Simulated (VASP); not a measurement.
**A VASP study of NiPS3 (PBEsol + D3(BJ) + U): structure first, properties next**

What structure and properties does PBEsol + D3(BJ) + U give NiPS3, and how near are they to the measured ones? The steps: relaxing cell and atoms (PBEsol + D3(BJ) + U), second relaxation, single point with fields (PBEsol + D3(BJ) + U), band structure (PBEsol + D3(BJ) + U), total and projected DOS (PBEsol + D3(BJ) + U), optical spectrum (PBEsol + D3(BJ) + U) and vibrations at Γ (PBEsol + D3(BJ) + U). Left out of this account: 1 further run (relaxation: it shows nothing beyond the runs told). The start is a computed cell from the Materials Project.

Method: PBEsol with D3(BJ), DFT+U (Ni d 4 eV), spin-polarised from a ferromagnetic start; plane waves and PAW (Ni, P, S), in VASP 6.6.1.

Experimental background.

For Ni2P2S6, monoclinic layered (chemical vapour transport crystal with stacking faults, 293 K), “Quasi-2D magnetic correlations in Ni2P2S6 probed by 31P NMR” (2020, arxiv:2004.05403) gives, by single-crystal XRD: lattice constant a 5.8165 ± 0.0007 Å [room-temperature cell; refinement shows partial Ni and P site occupancies, linked to …]; lattice constant b 10.0737 ± 0.0012 Å [room-temperature cell; refinement shows partial Ni and P site occupancies, linked to …]; lattice constant c 6.6213 ± 0.0008 Å [room-temperature cell; refinement shows partial Ni and P site occupancies, linked to …].

For NiPS3, monoclinic layered honeycomb (bulk crystal), “Spin wave Hamiltonian and anomalous scattering in NiPS3” (2023, arxiv:2302.07242) quotes earlier work: moment of Ni (static ordered moment per Ni) 1.05 μB [Literature value quoted in discussion; moment reduced by quantum fluctuations].

## (1) Set-up

Before any relaxation, the start is as follows. It takes space group C2/m (No. 12, monoclinic). The conventional cell has a = 5.820 Å, b = 10.084 Å, c = 6.896 Å, α = 90.00°, β = 106.22°, γ = 90.00°. Nearest to Ni lie 6 S at 2.43 to 2.44 Å. Nearest to P lie 3 S at 2.06 Å and 1 P at 2.18 Å. S has 1 P at 2.06 Å and 2 Ni at 2.43 to 2.44 Å nearest. Nearest to S lie 1 P at 2.06 Å and 2 Ni at 2.44 Å. Farther neighbours and most contacts between anions are not listed.

As a file:

```xyz
10
Lattice="2.9098 -5.0420 0.0000 2.9098 5.0420 0.0000 -1.9263 0.0000 6.6214" Properties=species:S:1:pos:R:3 pbc="T T T"
Ni    2.9098    1.6827    0.0000
Ni    2.9098   -1.6827    0.0000
P     0.0037    0.0000    1.0917
P     3.8895    0.0000    5.5297
S     1.0085    1.7433    1.5178
S     2.8847    1.7433    5.1036
S     0.0840    0.0000    5.1028
S     3.8093    0.0000    1.5186
S     1.0085   -1.7433    1.5178
S     2.8847   -1.7433    5.1036
```

## (2) Relaxing cell and atoms (PBEsol + D3(BJ) + U)

Properties are meant for the cell that this level of theory prefers, so cell and atoms are relaxed first (ISIF = 3) until forces and stress are small; EDIFFG sets the threshold. PBEsol restores the gradient expansion of exchange and is tuned for the cells of solids. A dispersion term adds the long-range attraction that semilocal functionals lack. D3 with Becke-Johnson damping keeps a finite attraction at short range. A Hubbard U penalises fractional filling of the localised shell, which semilocal functionals favour.

The input, INCAR:

```
SYSTEM = NiPS3
PREC = Accurate
ENCUT = 400
EDIFF = 1E-06
NELM = 100
ISMEAR = 0
SIGMA = 0.05
LREAL = .FALSE.
ALGO = Normal
GGA = PS
IVDW = 12
NBANDS = 48
ISPIN = 2
MAGMOM = 1 1 0 0 0 0 0 0 0 0
LDAU = .TRUE.
LDAUTYPE = 2
LDAUL = 2 -1 -1
LDAUU = 4 0 0
LDAUJ = 0 0 0
LDAUPRINT = 1
LASPH = .TRUE.
LMAXMIX = 4
LORBIT = 11
LWAVE = .FALSE.
LCHARG = .FALSE.
KPAR = 8
IBRION = 2
NSW = 60
ISIF = 3
EDIFFG = -0.01
```

The input, POSCAR:

```
NiPS3
1.0
    2.9097750000     -5.0420210000      0.0000000000
    2.9097750000      5.0420210000      0.0000000000
   -1.9263320000      0.0000000000      6.6214300000
Ni P S
2 2 6
Direct
    0.3331320000      0.6668680000      0.0000000000
    0.6668680000      0.3331320000      0.0000000000
    0.0552140000      0.0552140000      0.1648810000
    0.9447860000      0.9447860000      0.8351190000
    0.0762910000      0.4220480000      0.2292310000
    0.5779520000      0.9237090000      0.7707690000
    0.2695210000      0.2695210000      0.7706540000
    0.7304790000      0.7304790000      0.2293460000
    0.4220480000      0.0762910000      0.2292310000
    0.9237090000      0.5779520000      0.7707690000
```

The input, KPOINTS:

```
Automatic mesh
0
Gamma
5 5 4
0 0 0
```

PAW data sets: Ni, P and S (PBE family, release 64).

Command:

```sh
mpirun -np 8 vasp_std
```

Output:

```text
[banner, memory and clock lines left out]
running    8 mpi-ranks, on    1 nodes
 distrk:  each k-point on    1 cores,    8 groups
 distr:  one band on    1 cores,    1 groups

 POSCAR found type information on POSCAR NiP S
 POSCAR found :  3 types and      10 ions
|                                                                             |
|           W    W    AA    RRRRR   N    N  II  N    N   GGGG   !!!           |
|           W    W   A  A   R    R  NN   N  II  NN   N  G    G  !!!           |
|           W    W  A    A  R    R  N N  N  II  N N  N  G       !!!           |
|           W WW W  AAAAAA  RRRRR   N  N N  II  N  N N  G  GGG   !            |
|           WW  WW  A    A  R   R   N   NN  II  N   NN  G    G                |
|           W    W  A    A  R    R  N    N  II  N    N   GGGG   !!!           |
|                                                                             |
|     For optimal performance we recommend to set                             |
|       NCORE = 2 up to number-of-cores-per-socket                            |
|     NCORE specifies how many cores store one orbital (NPAR=cpu/NCORE).      |
|     This setting can greatly improve the performance of VASP for DFT.       |
|     The default, NCORE=1 might be grossly inefficient on modern             |
|     multi-core architectures or massively parallel machines. Do your        |
|     Unfortunately you need to use the default for GW and RPA                |
|     calculations (for HF NCORE is supported but not extensively tested      |
|     yet).                                                                   |
|                                                                             |

|                                                                             |
|               ----> ADVICE to this user running VASP <----                  |
|                                                                             |
|     You enforced a specific xc type in the INCAR file but a different       |
|     [... a line on the potential file left out ...]
|     I HOPE YOU KNOW WHAT YOU ARE DOING!                                     |
|                                                                             |

 LDA part: xc-table for (Slater+PW92), standard interpolation
 POSCAR, INCAR and KPOINTS ok, starting setup
 FFT: planning ... GRIDC
 FFT: planning ... GRID_SOFT
 FFT: planning ... GRID
 WAVECAR not read
 entering main loop
       N       E                     dE             d eps       ncg     rms          rms(c)
DAV:   1     0.436423002965E+03    0.43642E+03   -0.23362E+04  6336   0.107E+03
DAV:   2     0.509425023704E+01   -0.43133E+03   -0.40353E+03  6832   0.268E+02
DAV:   3    -0.474237810467E+02   -0.52518E+02   -0.50806E+02  7928   0.106E+02
DAV:   4    -0.492285782591E+02   -0.18048E+01   -0.17936E+01  7792   0.214E+01
DAV:   5    -0.492872918203E+02   -0.58714E-01   -0.58683E-01  8544   0.383E+00    0.285E+01
DAV:   6    -0.496680189263E+02   -0.38073E+00   -0.27979E+01  8184   0.784E+01    0.251E+01
DAV:   7    -0.489024273022E+02    0.76559E+00   -0.89955E+00  7968   0.542E+01    0.128E+01
DAV:   8    -0.494241352748E+02   -0.52171E+00   -0.16565E+00  8680   0.794E+00    0.653E+00
DAV:   9    -0.492418177405E+02    0.18232E+00   -0.66685E-01  8176   0.178E+01    0.135E+00
DAV:  10    -0.492691513371E+02   -0.27334E-01   -0.25799E-01  9304   0.320E+00    0.864E-01
DAV:  11    -0.492683241085E+02    0.82723E-03   -0.37249E-02  8824   0.262E+00    0.433E-01
DAV:  12    -0.492686729608E+02   -0.34885E-03   -0.45864E-03  8896   0.942E-01    0.174E-01
DAV:  13    -0.492689555683E+02   -0.28261E-03   -0.76879E-04  9472   0.236E-01    0.958E-02
DAV:  14    -0.492690623363E+02   -0.10677E-03   -0.21297E-04  8000   0.825E-02    0.608E-02
DAV:  15    -0.492690961764E+02   -0.33840E-04   -0.53640E-05  8856   0.152E-01    0.189E-02
DAV:  16    -0.492691053774E+02   -0.92010E-05   -0.37857E-05  8520   0.334E-02    0.118E-02
DAV:  17    -0.492691064866E+02   -0.11093E-05   -0.31749E-06  6688   0.117E-02    0.682E-03
DAV:  18    -0.492691069278E+02   -0.44120E-06   -0.86836E-07  5048   0.116E-02
   1 F= -.51785205E+02 E0= -.51785205E+02  d E =-.517852E+02  mag=     4.0000
 curvature:   0.00 expect dE= 0.000E+00 dE for cont linesearch  0.000E+00
 trial: gam= 0.00000 g(F)=  0.155E-01 g(S)=  0.358E+00 ort = 0.000E+00 (trialstep = 0.100E+01)
 search vector abs. value=  0.374E+00
 bond charge predicted
       N       E                     dE             d eps       ncg     rms          rms(c)
DAV:   1    -0.513382914839E+02   -0.20692E+01   -0.35614E+01  7800   0.609E+01    0.133E+01
DAV:   2    -0.501977739371E+02    0.11405E+01   -0.15095E+01  7472   0.750E+01    0.152E+01
DAV:   3    -0.492153375380E+02    0.98244E+00   -0.35233E+00  7296   0.398E+01    0.374E+00
DAV:   4    -0.492282703534E+02   -0.12933E-01   -0.12273E+00  9624   0.112E+01    0.314E+00
DAV:   5    -0.491484149431E+02    0.79855E-01   -0.37503E-01  8776   0.905E+00    0.147E+00
DAV:   6    -0.491407457319E+02    0.76692E-02   -0.30804E-02  9984   0.177E+00    0.795E-01
DAV:   7    -0.491393436264E+02    0.14021E-02   -0.11649E-02  7456   0.648E-01    0.338E-01
DAV:   8    -0.491387502582E+02    0.59337E-03   -0.12282E-03  9088   0.496E-01    0.171E-01
DAV:   9    -0.491387024573E+02    0.47801E-04   -0.46034E-04  8112   0.106E-01    0.100E-01
DAV:  10    -0.491386969028E+02    0.55545E-05   -0.14285E-04  9584   0.160E-01    0.482E-02
DAV:  11    -0.491387040621E+02   -0.71593E-05   -0.29179E-05  8808   0.549E-02    0.115E-02
DAV:  12    -0.491387041285E+02   -0.66422E-07   -0.32988E-06  6000   0.117E-02
   2 F= -.51840016E+02 E0= -.51840016E+02  d E =-.548112E-01  mag=     4.0000
[... from here on, the cycles between the ionic steps are left out ...]
   3 F= -.51899134E+02 E0= -.51899134E+02  d E =-.113929E+00  mag=     4.0000
   4 F= -.51934617E+02 E0= -.51934617E+02  d E =-.354824E-01  mag=     4.0000
   5 F= -.51942475E+02 E0= -.51942475E+02  d E =-.433408E-01  mag=     4.0000
   6 F= -.51963586E+02 E0= -.51963586E+02  d E =-.211108E-01  mag=     4.0000
   7 F= -.51989691E+02 E0= -.51989691E+02  d E =-.472155E-01  mag=     4.0000
   8 F= -.52005171E+02 E0= -.52005171E+02  d E =-.154800E-01  mag=     4.0000
   9 F= -.52046617E+02 E0= -.52046617E+02  d E =-.569268E-01  mag=     4.0000
  10 F= -.52099952E+02 E0= -.52099952E+02  d E =-.110261E+00  mag=     4.0000
  11 F= -.52000005E+02 E0= -.52000005E+02  d E =-.103148E-01  mag=     4.0000
  12 F= -.52104157E+02 E0= -.52104157E+02  d E =-.114467E+00  mag=     4.0000
  13 F= -.52094055E+02 E0= -.52094055E+02  d E =0.101019E-01  mag=     4.0000
  14 F= -.52110326E+02 E0= -.52110326E+02  d E =-.616810E-02  mag=     4.0000
  15 F= -.52112464E+02 E0= -.52112464E+02  d E =-.213799E-02  mag=     4.0000
  16 F= -.52112472E+02 E0= -.52112472E+02  d E =-.214624E-02  mag=     4.0000
  17 F= -.52112403E+02 E0= -.52112403E+02  d E =0.689758E-04  mag=     4.0000
  18 F= -.52112628E+02 E0= -.52112628E+02  d E =-.155949E-03  mag=     4.0000
  19 F= -.52112714E+02 E0= -.52112714E+02  d E =-.864428E-04  mag=     4.0000
  20 F= -.52112715E+02 E0= -.52112715E+02  d E =-.875079E-04  mag=     4.0000
  21 F= -.52112708E+02 E0= -.52112708E+02  d E =0.683978E-05  mag=     4.0000
  22 F= -.52112736E+02 E0= -.52112736E+02  d E =-.210009E-04  mag=     4.0000
  23 F= -.52112753E+02 E0= -.52112753E+02  d E =-.168480E-04  mag=     4.0000
  24 F= -.52112757E+02 E0= -.52112757E+02  d E =-.204084E-04  mag=     4.0000
 curvature:  -0.39 expect dE=-0.155E-04 dE for cont linesearch -0.948E-06
 ZBRENT: interpolating
 opt :   0.5997  next Energy=   -52.112758 (dE=-0.214E-04)
 bond charge predicted
       N       E                     dE             d eps       ncg     rms          rms(c)
DAV:   1    -0.492033650576E+02   -0.18958E-03   -0.66108E-05  6920   0.527E-02    0.133E-02
DAV:   2    -0.492033645962E+02    0.46144E-06   -0.22202E-05  7808   0.881E-02    0.166E-02
DAV:   3    -0.492033636149E+02    0.98132E-06   -0.42696E-06  6424   0.455E-02
  25 F= -.52112756E+02 E0= -.52112756E+02  d E =-.197801E-04  mag=     4.0000
 curvature:  -0.41 expect dE=-0.201E-04 dE for cont linesearch -0.214E-05
 trial: gam= 0.00000 g(F)=  0.161E-04 g(S)=  0.329E-04 ort = 0.180E-04 (trialstep = 0.944E+00)
 search vector abs. value=  0.490E-04
 reached required accuracy - stopping structural energy minimisation
```

It took 11 min on 8 MPI ranks of Intel Xeon 6975P-C (Granite Rapids), shared host; peak memory 4.6 GiB; 86 min of CPU time.

The logs omit lines about the potential files and the build; timing stands in the text.

(Continued in part 2 of 7.)

[Lines on the potential files, build, host, timing and source positions are cut from VASP's logs without a mark.]

[Logs are printed without paths, hosts, clocks, repeated set-up lines and the standing remarks that a program may print on its own settings, such as how far it seeks lower states.]

[Hosts, paths, dates, database ids (printed as entryN), source tags and the programs' standing remarks are cut or masked in the printed files.]

[A measured line is paired with the nearest computed mode of its activity, which favours agreement.]

[In band tables of VASP the shares of atoms and orbitals are scaled to a sum of 1 inside the atoms' spheres.]
